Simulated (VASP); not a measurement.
# CeBRh3 (Pm-3m) in VASP: single point with LDA+U

Aim: the single point of CeBRh3 with LDA+U.

All numbers are computed with VASP 6.6.1; they aren't measurements. Logs are shortened: lines on timing, memory, paths and dates and some standing lists are left out, and cuts for length are marked.

## 1. The cell of the first run

Symmetry: Pm-3m, No. 221, cubic system. Conventional cell: a = 4.153 Å, b = 4.153 Å, c = 4.153 Å, α = 90.00°, β = 90.00°, γ = 90.00°. Ce (site symmetry m-3m) has 12 Rh at 2.94 Å and 8 B at 3.60 Å within 3.9 Å. Within 2.7 Å of B (site symmetry m-3m) lie 6 Rh at 2.08 Å. Rh (site symmetry 4/mmm) has 2 B at 2.08 Å within 2.7 Å.

## 2. Single point, LDA+U, collinear spin, ferromagnetic start

The input, INCAR:

```
ALGO     = Fast           # electronic algorithm
EDIFF    = 1E-7           # SCF threshold, eV
ENCUT    = 520            # plane-wave cutoff, eV
GGA      = CA             # functional
ISIF     = 2              # what is computed and relaxed
ISMEAR   = 0              # smearing method
ISPIN    = 2              # spin polarisation
LASPH    = T              # aspherical terms in the spheres
LCHARG   = F              # write CHGCAR
LDAU     = T              # DFT+U
LDAUJ    = 0 0 0        
LDAUL    = 3 -1 -1        # shell
LDAUPRINT= 1            
LDAUTYPE = 2            
LDAUU    = 5 0 0          # U, eV
LMAXMIX  = 6              # l up to which the mixer works
LORBIT   = 11             # projections on sites
LREAL    = F              # projectors in reciprocal space
LWAVE    = F              # write WAVECAR
MAGMOM   = 1 0 0 0 0      # initial moments
NBANDS   = 42             # bands
NELM     = 150            # most SCF steps
PREC     = Accurate       # precision mode
SIGMA    = 0.1            # smearing width, eV
```

The input, KPOINTS:

```
k-points
0
Gamma
  8 8 8
```

The input, POSCAR:

```
CeBRh3
1.0
    4.1533464157      0.0000000000      0.0000000000
    0.0000000000      4.1533464157      0.0000000000
    0.0000000000      0.0000000000      4.1533464157
Ce B Rh
1 1 3
Direct
    0.0000000000      0.0000000000      0.0000000000
    0.5000000000      0.5000000000      0.5000000000
    0.0000000000      0.5000000000      0.5000000000
    0.5000000000      0.0000000000      0.5000000000
    0.5000000000      0.5000000000      0.0000000000
```

Potentials or basis: VASP PAW LDA potentials, release 64 (Ce, B, Rh_pv).

Command:

```sh
> cat potpaw_LDA.64/Ce/POTCAR potpaw_LDA.64/B/POTCAR potpaw_LDA.64/Rh_pv/POTCAR > POTCAR
> mpirun -np 1 vasp_std > vasp.out
```

OUTCAR:

```text
EDIFF = 1E-7
   ENCUT = 520
   GGA = CA
   ISIF = 2
   ISMEAR = 0
   ISPIN = 2
   LASPH = T
   LORBIT = 11
   LREAL = F
   NELM = 150
   PREC = Accurate

 ion  position               nearest neighbor table
   1  0.000  0.000  0.000-   3 2.94   4 2.94   5 2.94   3 2.94   4 2.94   3 2.94   5 2.94   3 2.94
                             4 2.94   5 2.94   4 2.94   5 2.94
   2  0.500  0.500  0.500-   3 2.08   4 2.08   5 2.08   5 2.08   4 2.08   3 2.08
   3  0.000  0.500  0.500-   2 2.08   2 2.08   4 2.94   5 2.94   1 2.94   5 2.94   1 2.94   4 2.94
                             1 2.94   1 2.94   4 2.94   5 2.94   5 2.94   4 2.94
   4  0.500  0.000  0.500-   2 2.08   2 2.08   3 2.94   5 2.94   1 2.94   5 2.94   1 2.94   3 2.94
                             5 2.94   5 2.94   1 2.94   3 2.94   1 2.94   3 2.94
   5  0.500  0.500  0.000-   2 2.08   2 2.08   3 2.94   4 2.94   1 2.94   3 2.94   4 2.94   1 2.94
                             4 2.94   4 2.94   1 2.94   3 2.94   3 2.94   1 2.94

  LATTYP: Found a simple cubic cell.
 ALAT       =     4.1533464157

  Lattice vectors:

 A1 = (   4.1533464157,   0.0000000000,   0.0000000000)
 A2 = (   0.0000000000,   4.1533464157,   0.0000000000)
 A3 = (   0.0000000000,   0.0000000000,   4.1533464157)

Analysis of symmetry for initial positions (statically):
=====================================================================
 Subroutine PRICEL returns:
 Original cell was already a primitive cell.

 Routine SETGRP: Setting up the symmetry group for a
 simple cubic supercell.

 Subroutine GETGRP returns: Found 48 space group operations
 (whereof 48 operations were pure point group operations)
 out of a pool of 48 trial point group operations.

The static configuration has the point symmetry O_h .

Analysis of symmetry for dynamics (positions and initial velocities):
=====================================================================
 Subroutine PRICEL returns:
 Original cell was already a primitive cell.

 Routine SETGRP: Setting up the symmetry group for a
 simple cubic supercell.

 Subroutine GETGRP returns: Found 48 space group operations
 (whereof 48 operations were pure point group operations)
 out of a pool of 48 trial point group operations.

The dynamic configuration has the point symmetry O_h .

Analysis of structural, dynamic, and magnetic symmetry:
=====================================================================
 Subroutine PRICEL returns:
 Original cell was already a primitive cell.

 Routine SETGRP: Setting up the symmetry group for a
 simple cubic supercell.

 Subroutine GETGRP returns: Found 48 space group operations
 (whereof 48 operations were pure point group operations)
 out of a pool of 48 trial point group operations.

The overall configuration has the point symmetry O_h .

 Subroutine INISYM returns: Found 48 space group operations
 (whereof 48 operations are pure point group operations),
 and found     1 'primitive' translations

----------------------------------------------------------------------------------------

                                     Primitive cell

  volume of cell :      71.6464

  direct lattice vectors                    reciprocal lattice vectors
     4.153346416  0.000000000  0.000000000     0.240769707  0.000000000  0.000000000
     0.000000000  4.153346416  0.000000000     0.000000000  0.240769707  0.000000000
[... 117 lines left out ...]
   angular momentum for each species LDAUL =     3   -1   -1
   U (eV)           for each species LDAUU =   5.0  0.0  0.0
   J (eV)           for each species LDAUJ =   0.0  0.0  0.0
   GGA     = CA    functional components
   LHFCALC =     F    Hartree Fock is set to
   AEXX    =    0.0000 exact exchange contribution
   IVDW    =     0    specifies the selected vdW correction
   LEPSILON=     F    determine dielectric tensor
   LRPA    =     F    only Hartree local field effects (RPA)
 spin polarized calculation
 RMM-DIIS sequential band-by-band and
 Gauss-broadening in eV      SIGMA  =   0.10
  energy-cutoff  :      520.00
  volume of cell :       71.65
 maximum number of plane-waves:      1956
 NGX is ok and might be reduce to    32
   NGX = 15   NGY = 15   NGZ = 15

 number of electron      60.0000024 magnetization      -0.1052327

atom =   1  type =  1  l = 3

 onsite density matrix

spin component  1

  0.0639  0.0000 -0.0397 -0.0000 -0.0000  0.0000 -0.0000
  0.0000  0.0144 -0.0000  0.0000 -0.0000 -0.0000  0.0000
 -0.0397 -0.0000  0.0844  0.0000  0.0000 -0.0000  0.0000
 -0.0000  0.0000  0.0000  0.0331  0.0000 -0.0000  0.0000
 -0.0000 -0.0000  0.0000  0.0000  0.0844  0.0000  0.0397
  0.0000 -0.0000 -0.0000 -0.0000  0.0000  0.1152 -0.0000
 -0.0000  0.0000  0.0000  0.0000  0.0397 -0.0000  0.0639

spin component  2

  0.0395  0.0000 -0.0113 -0.0000 -0.0000  0.0000 -0.0000
  0.0000  0.0140 -0.0000  0.0000 -0.0000 -0.0000  0.0000
 -0.0113 -0.0000  0.0453  0.0000  0.0000 -0.0000  0.0000
 -0.0000  0.0000  0.0000  0.0307 -0.0000 -0.0000  0.0000
 -0.0000 -0.0000  0.0000 -0.0000  0.0453  0.0000  0.0113
  0.0000 -0.0000 -0.0000 -0.0000  0.0000  0.0541 -0.0000
 -0.0000  0.0000  0.0000  0.0000  0.0113 -0.0000  0.0395

 occupancies and eigenvectors

  o =  0.0140  v =  0.0000  0.0000  0.0000  0.0000  0.0000  0.0000  0.0000  0.0000 -1.0000 -0.0000  0.0000 -0.0000  0.0000  0.0000      0.0000  0.0000  0.0000  0.0000  0.0000  0.0000  0.0000  0.0000  0.0000  0.0000  0.0000  0.0000  0.0000  0.0000
  o =  0.0144  v = -0.0000  1.0000  0.0000 -0.0000  0.0000  0.0000 -0.0000  0.0000  0.0000  0.0000  0.0000  0.0000  0.0000  0.0000      0.0000  0.0000  0.0000  0.0000  0.0000  0.0000  0.0000  0.0000  0.0000  0.0000  0.0000  0.0000  0.0000  0.0000
  o =  0.0307  v =  0.0000  0.0000  0.0000  0.0000  0.0000  0.0000  0.0000 -0.0027  0.0000 -0.0021 -0.0134 -0.6123  0.0000  0.7905      0.0000  0.0000  0.0000  0.0000  0.0000  0.0000  0.0000  0.0000  0.0000  0.0000  0.0000  0.0000  0.0000  0.0000
  o =  0.0307  v =  0.0000  0.0000  0.0000  0.0000  0.0000  0.0000  0.0000 -0.0093  0.0000 -0.0072 -0.9998  0.0082 -0.0000 -0.0106      0.0000  0.0000  0.0000  0.0000  0.0000  0.0000  0.0000  0.0000  0.0000  0.0000  0.0000  0.0000  0.0000  0.0000
  o =  0.0307  v =  0.0000  0.0000  0.0000  0.0000  0.0000  0.0000  0.0000  0.7905 -0.0000  0.6123 -0.0119 -0.0020 -0.0000  0.0025      0.0000  0.0000  0.0000  0.0000  0.0000  0.0000  0.0000  0.0000  0.0000  0.0000  0.0000  0.0000  0.0000  0.0000
  o =  0.0331  v =  0.0011  0.0000  0.0009 -0.0043 -0.6124  0.0000  0.7906  0.0000  0.0000  0.0000  0.0000  0.0000  0.0000  0.0000      0.0000  0.0000  0.0000  0.0000  0.0000  0.0000  0.0000  0.0000  0.0000  0.0000  0.0000  0.0000  0.0000  0.0000
  o =  0.0331  v =  0.7889  0.0000  0.6111  0.0646  0.0007  0.0000 -0.0009  0.0000  0.0000  0.0000  0.0000  0.0000  0.0000  0.0000      0.0000  0.0000  0.0000  0.0000  0.0000  0.0000  0.0000  0.0000  0.0000  0.0000  0.0000  0.0000  0.0000  0.0000
  o =  0.0331  v =  0.0511 -0.0000  0.0396 -0.9979  0.0027 -0.0000 -0.0035  0.0000  0.0000  0.0000  0.0000  0.0000  0.0000  0.0000      0.0000  0.0000  0.0000  0.0000  0.0000  0.0000  0.0000  0.0000  0.0000  0.0000  0.0000  0.0000  0.0000  0.0000
  o =  0.0541  v =  0.0000  0.0000  0.0000  0.0000  0.0000  0.0000  0.0000  0.0055 -0.0000 -0.0071  0.0000  0.7905 -0.0020  0.6123      0.0000  0.0000  0.0000  0.0000  0.0000  0.0000  0.0000  0.0000  0.0000  0.0000  0.0000  0.0000  0.0000  0.0000
  o =  0.0541  v =  0.0000  0.0000  0.0000  0.0000  0.0000  0.0000  0.0000  0.6123  0.0000 -0.7905 -0.0000 -0.0071 -0.0090 -0.0055      0.0000  0.0000  0.0000  0.0000  0.0000  0.0000  0.0000  0.0000  0.0000  0.0000  0.0000  0.0000  0.0000  0.0000
  o =  0.0541  v =  0.0000  0.0000  0.0000  0.0000  0.0000  0.0000  0.0000  0.0055  0.0000 -0.0071 -0.0000  0.0015  1.0000  0.0012      0.0000  0.0000  0.0000  0.0000  0.0000  0.0000  0.0000  0.0000  0.0000  0.0000  0.0000  0.0000  0.0000  0.0000
  o =  0.1152  v =  0.0050 -0.0000 -0.0064  0.0000  0.7905 -0.0006  0.6124  0.0000  0.0000  0.0000  0.0000  0.0000  0.0000  0.0000      0.0000  0.0000  0.0000  0.0000  0.0000  0.0000  0.0000  0.0000  0.0000  0.0000  0.0000  0.0000  0.0000  0.0000
  o =  0.1152  v =  0.6123  0.0000 -0.7905 -0.0000 -0.0064 -0.0050 -0.0050  0.0000  0.0000  0.0000  0.0000  0.0000  0.0000  0.0000      0.0000  0.0000  0.0000  0.0000  0.0000  0.0000  0.0000  0.0000  0.0000  0.0000  0.0000  0.0000  0.0000  0.0000
  o =  0.1152  v = -0.0031  0.0000  0.0040  0.0000 -0.0004 -1.0000 -0.0003  0.0000  0.0000  0.0000  0.0000  0.0000  0.0000  0.0000      0.0000  0.0000  0.0000  0.0000  0.0000  0.0000  0.0000  0.0000  0.0000  0.0000  0.0000  0.0000  0.0000  0.0000

 number of electron      60.0000025 magnetization       0.1212143

 Free energy of the ion-electron system (eV)
  ---------------------------------------------------
  ext. energy  EPLUGINS =         0.00000000
  ---------------------------------------------------
  free energy    TOTEN  =       -42.00474523 eV

  energy without entropy =      -41.99054541  energy(sigma->0) =      -41.99764532

 E-fermi :  11.0379     XC(G=0): -13.3695

 val. band max:       11.0313493331   @ k =   0.1250   0.0000   0.0000
 cond. band min:      11.0868052839   @ k =   0.5000   0.5000   0.0000
 fundamental gap:      0.0554559508
 Fermi energy:        11.0378808465

 spin component 1

 k-point     1 :       0.0000    0.0000    0.0000
  band No.  band energies     occupation
      1     -35.5772      1.00000
      2     -35.5772      1.00000
      3     -35.5772      1.00000
      4     -35.1460      1.00000
      5     -35.1460      1.00000
      6     -35.1460      1.00000
[... 2153 lines left out ...]
     41      13.5807      0.00000
     42      13.6195      0.00000

 [... further k-points ...]

------------------------ aborting loop because EDIFF is reached ----------------------------------------

  FORCE on cell =-STRESS in cart. coord.  units (eV):
  Direction    XX          YY          ZZ          XY          YZ          ZX
  --------------------------------------------------------------------------------------
  -------------------------------------------------------------------------------------
  Total        0.5971880      0.5971880      0.5971880      0.0000000      0.0000000      0.0000000
  in kB       13.3544852     13.3544852     13.3544852      0.0000000      0.0000000      0.0000000
  external PRESSURE =      13.3544852 kB  Pullay stress =       0.0000000 kB

 VOLUME and BASIS-vectors are now :
 -----------------------------------------------------------------------------
  energy-cutoff  :      520.00
  volume of cell :       71.65
      direct lattice vectors                 reciprocal lattice vectors
     4.153346416  0.000000000  0.000000000     0.240769707  0.000000000  0.000000000
     0.000000000  4.153346416  0.000000000     0.000000000  0.240769707  0.000000000
     0.000000000  0.000000000  4.153346416     0.000000000  0.000000000  0.240769707

 POSITION                                       TOTAL-FORCE (eV/Angst)
 -----------------------------------------------------------------------------------
      0.00000      0.00000      0.00000         0.000000      0.000000      0.000000
      2.07667      2.07667      2.07667         0.000000      0.000000      0.000000
      0.00000      2.07667      2.07667         0.000000      0.000000      0.000000
      2.07667      0.00000      2.07667         0.000000      0.000000      0.000000
      2.07667      2.07667      0.00000         0.000000      0.000000      0.000000
 -----------------------------------------------------------------------------------
    total drift:                                0.000000     -0.000000     -0.000000

  FREE ENERGIE OF THE ION-ELECTRON SYSTEM (eV)
  ---------------------------------------------------
  free  energy   TOTEN  =       -42.0047452305 eV

  energy  without entropy=      -41.9905454087  energy(sigma->0) =      -41.99764532

 total charge

# of ion       s       p       d       f       tot
--------------------------------------------------
    1        2.078   5.707   1.162   0.721   9.667
    2        0.747   1.177   0.000   0.000   1.925
    3        0.401   6.287   7.323   0.000  14.011
    4        0.401   6.287   7.323   0.000  14.011
    5        0.401   6.287   7.323   0.000  14.011
--------------------------------------------------
tot          4.028  25.745  23.130   0.721  53.625

 magnetization (x)

# of ion       s       p       d       f       tot
--------------------------------------------------
    1        0.000  -0.001   0.006   0.190   0.196
    2        0.000   0.001   0.000   0.000   0.001
    3        0.000   0.000  -0.029   0.000  -0.028
    4        0.000   0.000  -0.029   0.000  -0.028
    5        0.000   0.000  -0.029   0.000  -0.028
--------------------------------------------------
tot          0.002   0.001  -0.082   0.190   0.111
```

Wall time 9.3 min (1 thread of AMD EPYC 7R13 (Zen 3), shared host); peak memory 0.26 GiB.

What came out:

| Property | Result |
| --- | --- |
| Free energy | -42.0047 eV |
| Pressure | 1.3 GPa |
| Net moment | 0.12 μB per cell |
| Site moments | Ce +0.20; B +0.00; Rh -0.03 μB |
| Valence electrons inside the program's atomic spheres | Ce 9.67; B 1.93; Rh 14.01 |

Eigenvalues of the final occupation matrices:
```csv
site,spin,trace,eigenvalues
site 1 f,1,0.46,0.01 0.03 0.03 0.03 0.12 0.12 0.12
site 1 f,2,0.27,0.01 0.03 0.03 0.03 0.05 0.05 0.05
```

Caveat: the magnetic or orbital state may not be the lowest; spin-orbit coupling is left out, which moves the levels of the heavy elements.
